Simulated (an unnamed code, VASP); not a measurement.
# TePd: VASP beside the unnamed code

Aim: how closely do two programs agree when they are given the same cell, functional and k mesh?

Calculated with the unnamed code; plane waves, with VASP 6.6.1 beside it; relaxation of cell and atoms at r2SCAN with rVV10.

**1. The starting structure**

Symmetry: P6_3/mmc, No. 194, hexagonal system. The conventional cell has a = 4.152 Å, b = 4.152 Å, c = 5.672 Å, α = 90.00°, β = 90.00°, γ = 120.00°. Nearest to Te lie 6 Pd at 2.79 Å. Nearest to Pd lie 6 Te at 2.79 Å and 2 Pd at 2.84 Å. Farther neighbours and most contacts between anions are not listed.

**2. VASP: relaxation of cell and atoms, r2SCAN with rVV10**

The relaxed volume is the usual yardstick between codes: its relative difference is about their pressure difference at one cell divided by the bulk modulus.

Lines of VASP's logs that name or quote its potential files are left out.

Input file INCAR:

```
SYSTEM = TePd
PREC = Accurate
ENCUT = 520
EDIFF = 1E-06
NELM = 100
ISMEAR = -1
SIGMA = 0.05
LREAL = .FALSE.
ALGO = Normal
METAGGA = R2SCAN
LUSE_VDW = .TRUE.
IVDW_NL = 2
BPARAM = 11.95
CPARAM = 0.0093
LASPH = .TRUE.
NBANDS = 22
LORBIT = 11
LWAVE = .FALSE.
LCHARG = .FALSE.
KPAR = 4
IBRION = 2
NSW = 60
ISIF = 3
EDIFFG = -0.01
```

Input file POSCAR:

```
TePd
1.0
    4.1521000000      0.0000000000      0.0000000000
   -2.0760500000      3.5958240791      0.0000000000
    0.0000000000      0.0000000000      5.6719000000
Te Pd
2 2
Direct
    0.3333333333      0.6666666667      0.2500000000
    0.6666666667      0.3333333333      0.7500000000
    0.0000000000      0.0000000000      0.0000000000
    0.0000000000      0.0000000000      0.5000000000
```

Input file KPOINTS:

```
Automatic mesh
0
Gamma
5 5 4
0 0 0
```

The projector-augmented-wave data sets are Te and Pd (PBE family, release 64).

Started as:

```sh
$ mpirun -np 4 vasp_std
```

Numbers of over 12 decimals in the logs are rounded to 6 here.

Output:

```text
[banner, memory and clock lines left out]
running    4 mpi-ranks, on    1 nodes
 distrk:  each k-point on    1 cores,    4 groups
 distr:  one band on    1 cores,    1 groups

 POSCAR found type information on POSCAR TePd
 POSCAR found :  2 types and       4 ions
|                                                                             |
|               ----> ADVICE to this user running VASP <----                  |
|                                                                             |
|     You have switched on vdW-DFT.                                           |
|     This routine was written and supplied by Jiri Klimes. We recommend      |
|     that you carefully read and cite the following publications:            |
|       J. Klimes, D.R. Bowler, A. Michelides                                 |
|          J. Phys.: Cond Matt. 22 022201 (2010)                              |
|       J. Klimes, D.R. Bowler, A. Michelides                                 |
|          Phys. Rev. B. 83, 195131 (2011)                                    |
|     and references therein.                                                 |
|                                                                             |

|                                                                             |
|               ----> ADVICE to this user running VASP <----                  |
|                                                                             |
|     You enforced a specific xc type in the INCAR file but a different       |
|     [... a line on the potential file left out ...]
|     I HOPE YOU KNOW WHAT YOU ARE DOING!                                     |
|                                                                             |

 LDA part: xc-table for (None), standard interpolation
 POSCAR, INCAR and KPOINTS ok, starting setup
 FFT: planning ... GRIDC
 FFT: planning ... GRID_SOFT
 FFT: planning ... GRID
 WAVECAR not read
 entering main loop
       N       E                     dE             d eps       ncg     rms          rms(c)
Total rVV10 correction in eV:      0.8675057    46.6563842
Total rVV10 correction in eV:      0.8675057    46.6563842
Total rVV10 correction in eV:      0.8675057    46.6563842
Total rVV10 correction in eV:      0.8675057    46.6563842
DAV:   1     0.956142851180E+02    0.95614E+02   -0.14545E+04   660   0.134E+03
DAV:   2    -0.973580475898E+02   -0.19297E+03   -0.18135E+03   744   0.267E+02
DAV:   3    -0.104986563604E+03   -0.76285E+01   -0.73819E+01   812   0.526E+01
DAV:   4    -0.105098454392E+03   -0.11189E+00   -0.11183E+00   758   0.678E+00
DAV:   5    -0.105101383041E+03   -0.29286E-02   -0.29285E-02   786   0.115E+00    0.147E+01
Total rVV10 correction in eV:      0.8491969    46.6563837
Total rVV10 correction in eV:      0.8491969    46.6563837
Total rVV10 correction in eV:      0.8491969    46.6563837
Total rVV10 correction in eV:      0.8491969    46.6563837
DAV:   6    -0.974337369322E+02    0.76676E+01   -0.49567E+00   708   0.204E+01    0.897E+00
Total rVV10 correction in eV:      0.8555626    46.6563836
Total rVV10 correction in eV:      0.8555626    46.6563836
Total rVV10 correction in eV:      0.8555626    46.6563836
Total rVV10 correction in eV:      0.8555626    46.6563836
DAV:   7    -0.973096339137E+02    0.12410E+00   -0.84526E-01   720   0.102E+01    0.443E+00
Total rVV10 correction in eV:      0.8541616    46.6563837
Total rVV10 correction in eV:      0.8541616    46.6563837
Total rVV10 correction in eV:      0.8541616    46.6563837
Total rVV10 correction in eV:      0.8541616    46.6563837
DAV:   8    -0.973067689312E+02    0.28650E-02   -0.73979E-02   738   0.202E+00    0.114E+00
Total rVV10 correction in eV:      0.8535357    46.6563837
Total rVV10 correction in eV:      0.8535357    46.6563837
Total rVV10 correction in eV:      0.8535357    46.6563837
Total rVV10 correction in eV:      0.8535357    46.6563837
DAV:   9    -0.972924085445E+02    0.14360E-01   -0.36710E-02   726   0.194E+00    0.253E-01
Total rVV10 correction in eV:      0.8538270    46.6563836
Total rVV10 correction in eV:      0.8538270    46.6563836
Total rVV10 correction in eV:      0.8538270    46.6563836
Total rVV10 correction in eV:      0.8538270    46.6563836
DAV:  10    -0.972930966299E+02   -0.68809E-03   -0.46923E-03   738   0.411E-01    0.178E-01
Total rVV10 correction in eV:      0.8537547    46.6563836
Total rVV10 correction in eV:      0.8537547    46.6563836
Total rVV10 correction in eV:      0.8537547    46.6563836
Total rVV10 correction in eV:      0.8537547    46.6563836
DAV:  11    -0.972932616684E+02   -0.16504E-03   -0.37579E-04   786   0.195E-01    0.111E-01
Total rVV10 correction in eV:      0.8539216    46.6563836
[...]
Total rVV10 correction in eV:      0.8719267    46.6563836
DAV:   8    -0.972914942185E+02   -0.16178E-05   -0.36552E-06   708   0.107E-02    0.644E-03
Total rVV10 correction in eV:      0.8719343    46.6563836
Total rVV10 correction in eV:      0.8719343    46.6563836
Total rVV10 correction in eV:      0.8719343    46.6563836
Total rVV10 correction in eV:      0.8719343    46.6563836
DAV:   9    -0.972914955038E+02   -0.12853E-05   -0.17226E-07   348   0.322E-03    0.120E-03
Total rVV10 correction in eV:      0.8719357    46.6563836
Total rVV10 correction in eV:      0.8719357    46.6563836
Total rVV10 correction in eV:      0.8719357    46.6563836
Total rVV10 correction in eV:      0.8719357    46.6563836
DAV:  10    -0.972914954302E+02    0.73569E-07   -0.28106E-08   348   0.110E-03
Total rVV10 correction in eV:      0.8719359    46.6563836
Total rVV10 correction in eV:      0.8719359    46.6563836
Total rVV10 correction in eV:      0.8719359    46.6563836
Total rVV10 correction in eV:      0.8719359    46.6563836
Total rVV10 correction in eV:      0.8719353    46.6563836
Total rVV10 correction in eV:      0.8719353    46.6563836
Total rVV10 correction in eV:      0.8719353    46.6563836
Total rVV10 correction in eV:      0.8719353    46.6563836
   2 F= -.97291495E+02 E0= -.97284238E+02  d E =0.165001E-02
[...]
3 F= -.97298622E+02 E0= -.97291755E+02  d E =-.547663E-02
[...]
4 F= -.97298705E+02 E0= -.97291841E+02  d E =-.834146E-04
 trial-energy change:   -0.000083  1 .order   -0.000084   -0.000109   -0.000059
 step:   1.9196(harm=  1.9196)  dis= 0.00000  next Energy=   -97.298740 (dE=-0.118E-03)
 bond charge predicted
       N       E                     dE             d eps       ncg     rms          rms(c)
Total rVV10 correction in eV:      0.8623612    46.6563835
Total rVV10 correction in eV:      0.8623612    46.6563835
Total rVV10 correction in eV:      0.8623612    46.6563835
Total rVV10 correction in eV:      0.8623612    46.6563835
DAV:   1    -0.972989003348E+02   -0.19496E-03   -0.12021E-02   678   0.731E-01    0.755E-02
Total rVV10 correction in eV:      0.8623363    46.6563836
Total rVV10 correction in eV:      0.8623363    46.6563836
Total rVV10 correction in eV:      0.8623363    46.6563836
Total rVV10 correction in eV:      0.8623363    46.6563836
DAV:   2    -0.972987588274E+02    0.14151E-03   -0.16392E-04   684   0.116E-01    0.405E-02
Total rVV10 correction in eV:      0.8623842    46.6563836
Total rVV10 correction in eV:      0.8623842    46.6563836
Total rVV10 correction in eV:      0.8623842    46.6563836
Total rVV10 correction in eV:      0.8623842    46.6563836
DAV:   3    -0.972987367144E+02    0.22113E-04   -0.56997E-05   768   0.651E-02    0.161E-02
Total rVV10 correction in eV:      0.8623728    46.6563836
Total rVV10 correction in eV:      0.8623728    46.6563836
Total rVV10 correction in eV:      0.8623728    46.6563836
Total rVV10 correction in eV:      0.8623728    46.6563836
DAV:   4    -0.972987349832E+02    0.17312E-05   -0.11356E-05   792   0.273E-02    0.881E-03
Total rVV10 correction in eV:      0.8623699    46.6563836
Total rVV10 correction in eV:      0.8623699    46.6563836
Total rVV10 correction in eV:      0.8623699    46.6563836
Total rVV10 correction in eV:      0.8623699    46.6563836
DAV:   5    -0.972987351960E+02   -0.21288E-06   -0.97809E-07   356   0.703E-03
Total rVV10 correction in eV:      0.8623640    46.6563836
Total rVV10 correction in eV:      0.8623640    46.6563836
Total rVV10 correction in eV:      0.8623640    46.6563836
Total rVV10 correction in eV:      0.8623640    46.6563836
Total rVV10 correction in eV:      0.8623669    46.6563836
Total rVV10 correction in eV:      0.8623669    46.6563836
Total rVV10 correction in eV:      0.8623669    46.6563836
Total rVV10 correction in eV:      0.8623669    46.6563836
   5 F= -.97298735E+02 E0= -.97291874E+02  d E =-.113133E-03
 curvature:  -0.96 expect dE=-0.718E-06 dE for cont linesearch -0.760E-07
 trial: gam= 0.03639 g(F)=  0.173E-47 g(S)=  0.744E-06 ort =-0.311E-05 (trialstep = 0.110E+01)
 search vector abs. value=  0.681E-06
 reached required accuracy - stopping structural energy minimisation
```

From OUTCAR (step 2):

```text
ion  position               nearest neighbor table
   1  0.333  0.667  0.250-   3 2.79   4 2.79   3 2.79   4 2.79   3 2.79   4 2.79
   2  0.667  0.333  0.750-   3 2.79   4 2.79   3 2.79   4 2.79   3 2.79   4 2.79
   3  0.000  0.000  0.000-   1 2.79   2 2.79   2 2.79   1 2.79   2 2.79   1 2.79   4 2.84   4 2.84

  LATTYP: Found a hexagonal cell.
 ALAT       =     4.1521000000
 C/A-ratio  =     1.3660316466

 Subroutine GETGRP returns: Found 24 space group operations
 (whereof 12 operations were pure point group operations)

The static configuration has the point symmetry D_3d.
 The point group associated with its full space group is D_6h.

 Found     15 irreducible k-points:

   k-points           NKPTS =     15   k-points in BZ     NKDIM =     15   number of bands    NBANDS=     22

   dimension x,y,z NGX =    32 NGY =   32 NGZ =   42
   dimension x,y,z NGXF=    64 NGYF=   64 NGZF=   84

   ENCUT  =  520.0 eV  38.22 Ry    6.18 a.u.   7.72  7.72 10.55*2*pi/ulx,y,z

   NELECT =      32.0000    total number of electrons

 k-points in reciprocal lattice and weights: Automatic mesh
   0.00000000  0.00000000  0.00000000       0.010
   0.20000000 -0.00000000  0.00000000       0.060
   0.40000000 -0.00000000  0.00000000       0.060
   0.20000000  0.20000000  0.00000000       0.060
   0.40000000  0.20000000  0.00000000       0.060
   0.00000000  0.00000000  0.25000000       0.020
   0.20000000 -0.00000000  0.25000000       0.120
   0.40000000 -0.00000000  0.25000000       0.120
   0.20000000  0.20000000  0.25000000       0.120
[...]
0.20000000  0.20000000  0.50000000       0.060
   0.40000000  0.20000000  0.50000000       0.060

 average (electrostatic) potential at core
       1 -91.2453       2 -91.2453       3 -76.8187       4 -76.8187

 E-fermi :   8.9476

 k-point     1 :       0.0000    0.0000    0.0000
  band No.  band energies     occupation
    ...
     11       6.6354      2.00000
     12       6.6354      2.00000
     13       7.7107      2.00000
     14       7.7107      2.00000
     15       8.5214      1.99960
     16       9.3101      0.00142
     17      10.7071      0.00000
     18      10.7071      0.00000
     19      11.6316      0.00000
     20      12.7404      0.00000
    ...

 k-point     2 :       0.2000   -0.0000    0.0000
  band No.  band energies     occupation
    ...
     11       6.5176      2.00000
     12       6.5648      2.00000
     13       6.6343      2.00000
     14       7.3010      2.00000
     15       8.2592      2.00000
     16       9.1615      0.02737
     17       9.7698      0.00000
     18      10.6602      0.00000
     19      12.8938      0.00000
     20      14.2069      0.00000
    ...

 k-point     3 :       0.4000   -0.0000    0.0000
  band No.  band energies     occupation
    ...
     12       6.1758      2.00000
     13       6.4918      2.00000
     14       6.6388      2.00000
     15       7.1036      2.00000
     16       7.6248      2.00000
     17       9.7806      0.00000
     18      11.0714      0.00000
     19      12.9087      0.00000
     20      13.6714      0.00000
     21      14.0523      0.00000
    ...

  Total        0.0053294      0.0053294      0.0022119      0.0000000     -0.0000000      0.0000000
  in kB        0.0994753      0.0994753      0.0412864      0.0000000     -0.0000000      0.0000000
  external PRESSURE =       0.0800790 kB  Pullay stress =       0.0000000 kB

  energy-cutoff  :      520.00
  volume of cell :       85.84
      direct lattice vectors                 reciprocal lattice vectors
     4.165930751 -0.000000000 -0.000000000     0.240042396  0.138588542  0.000000000
    -2.082965376  3.607801861  0.000000000     0.000000000  0.277177084 -0.000000000
    -0.000000000  0.000000000  5.711087979    -0.000000000 -0.000000000  0.175097985

 POSITION                                       TOTAL-FORCE (eV/Angst)
 -----------------------------------------------------------------------------------
     -0.00000      2.40520      1.42777         0.000000      0.000000      0.000000
      2.08297      1.20260      4.28332        -0.000000     -0.000000      0.000000
     -0.00000      0.00000      5.71109         0.000000      0.000000      0.000000
      4.16593      0.00000      2.85554         0.000000      0.000000      0.000000
 -----------------------------------------------------------------------------------
    total drift:                               -0.000000      0.000000     -0.000000

  FREE ENERGIE OF THE ION-ELECTRON SYSTEM (eV)
  ---------------------------------------------------
  free  energy   TOTEN  =       -97.2987351960 eV

  energy  without entropy=      -97.2850131868  energy(sigma->0) =      -97.29187419

 reached required accuracy - stopping structural energy minimisation

 total charge
# of ion       s       p       d       tot
------------------------------------------
    1        1.396   1.873   0.076   3.345
    2        1.396   1.873   0.076   3.345
    3        0.438   0.451   8.600   9.488
    4        0.438   0.451   8.600   9.488
--------------------------------------------------
tot          3.667   4.647  17.351  25.666

[... 3 further parts left out ...]
```

The run keeps the 24 symmetry operations of its start, so it cannot find a distortion of lower symmetry.

[end of part 1 of 2]

[Lines on the potential files, build, host, timing and source positions are cut from VASP's logs without a mark.]

[Logs are printed without paths, hosts, clocks, repeated set-up lines and the standing remarks that a program may print on its own settings, such as how far it seeks lower states.]

[Hosts, paths, dates, database ids (printed as entryN), source tags and the programs' standing remarks are cut or masked in the printed files.]
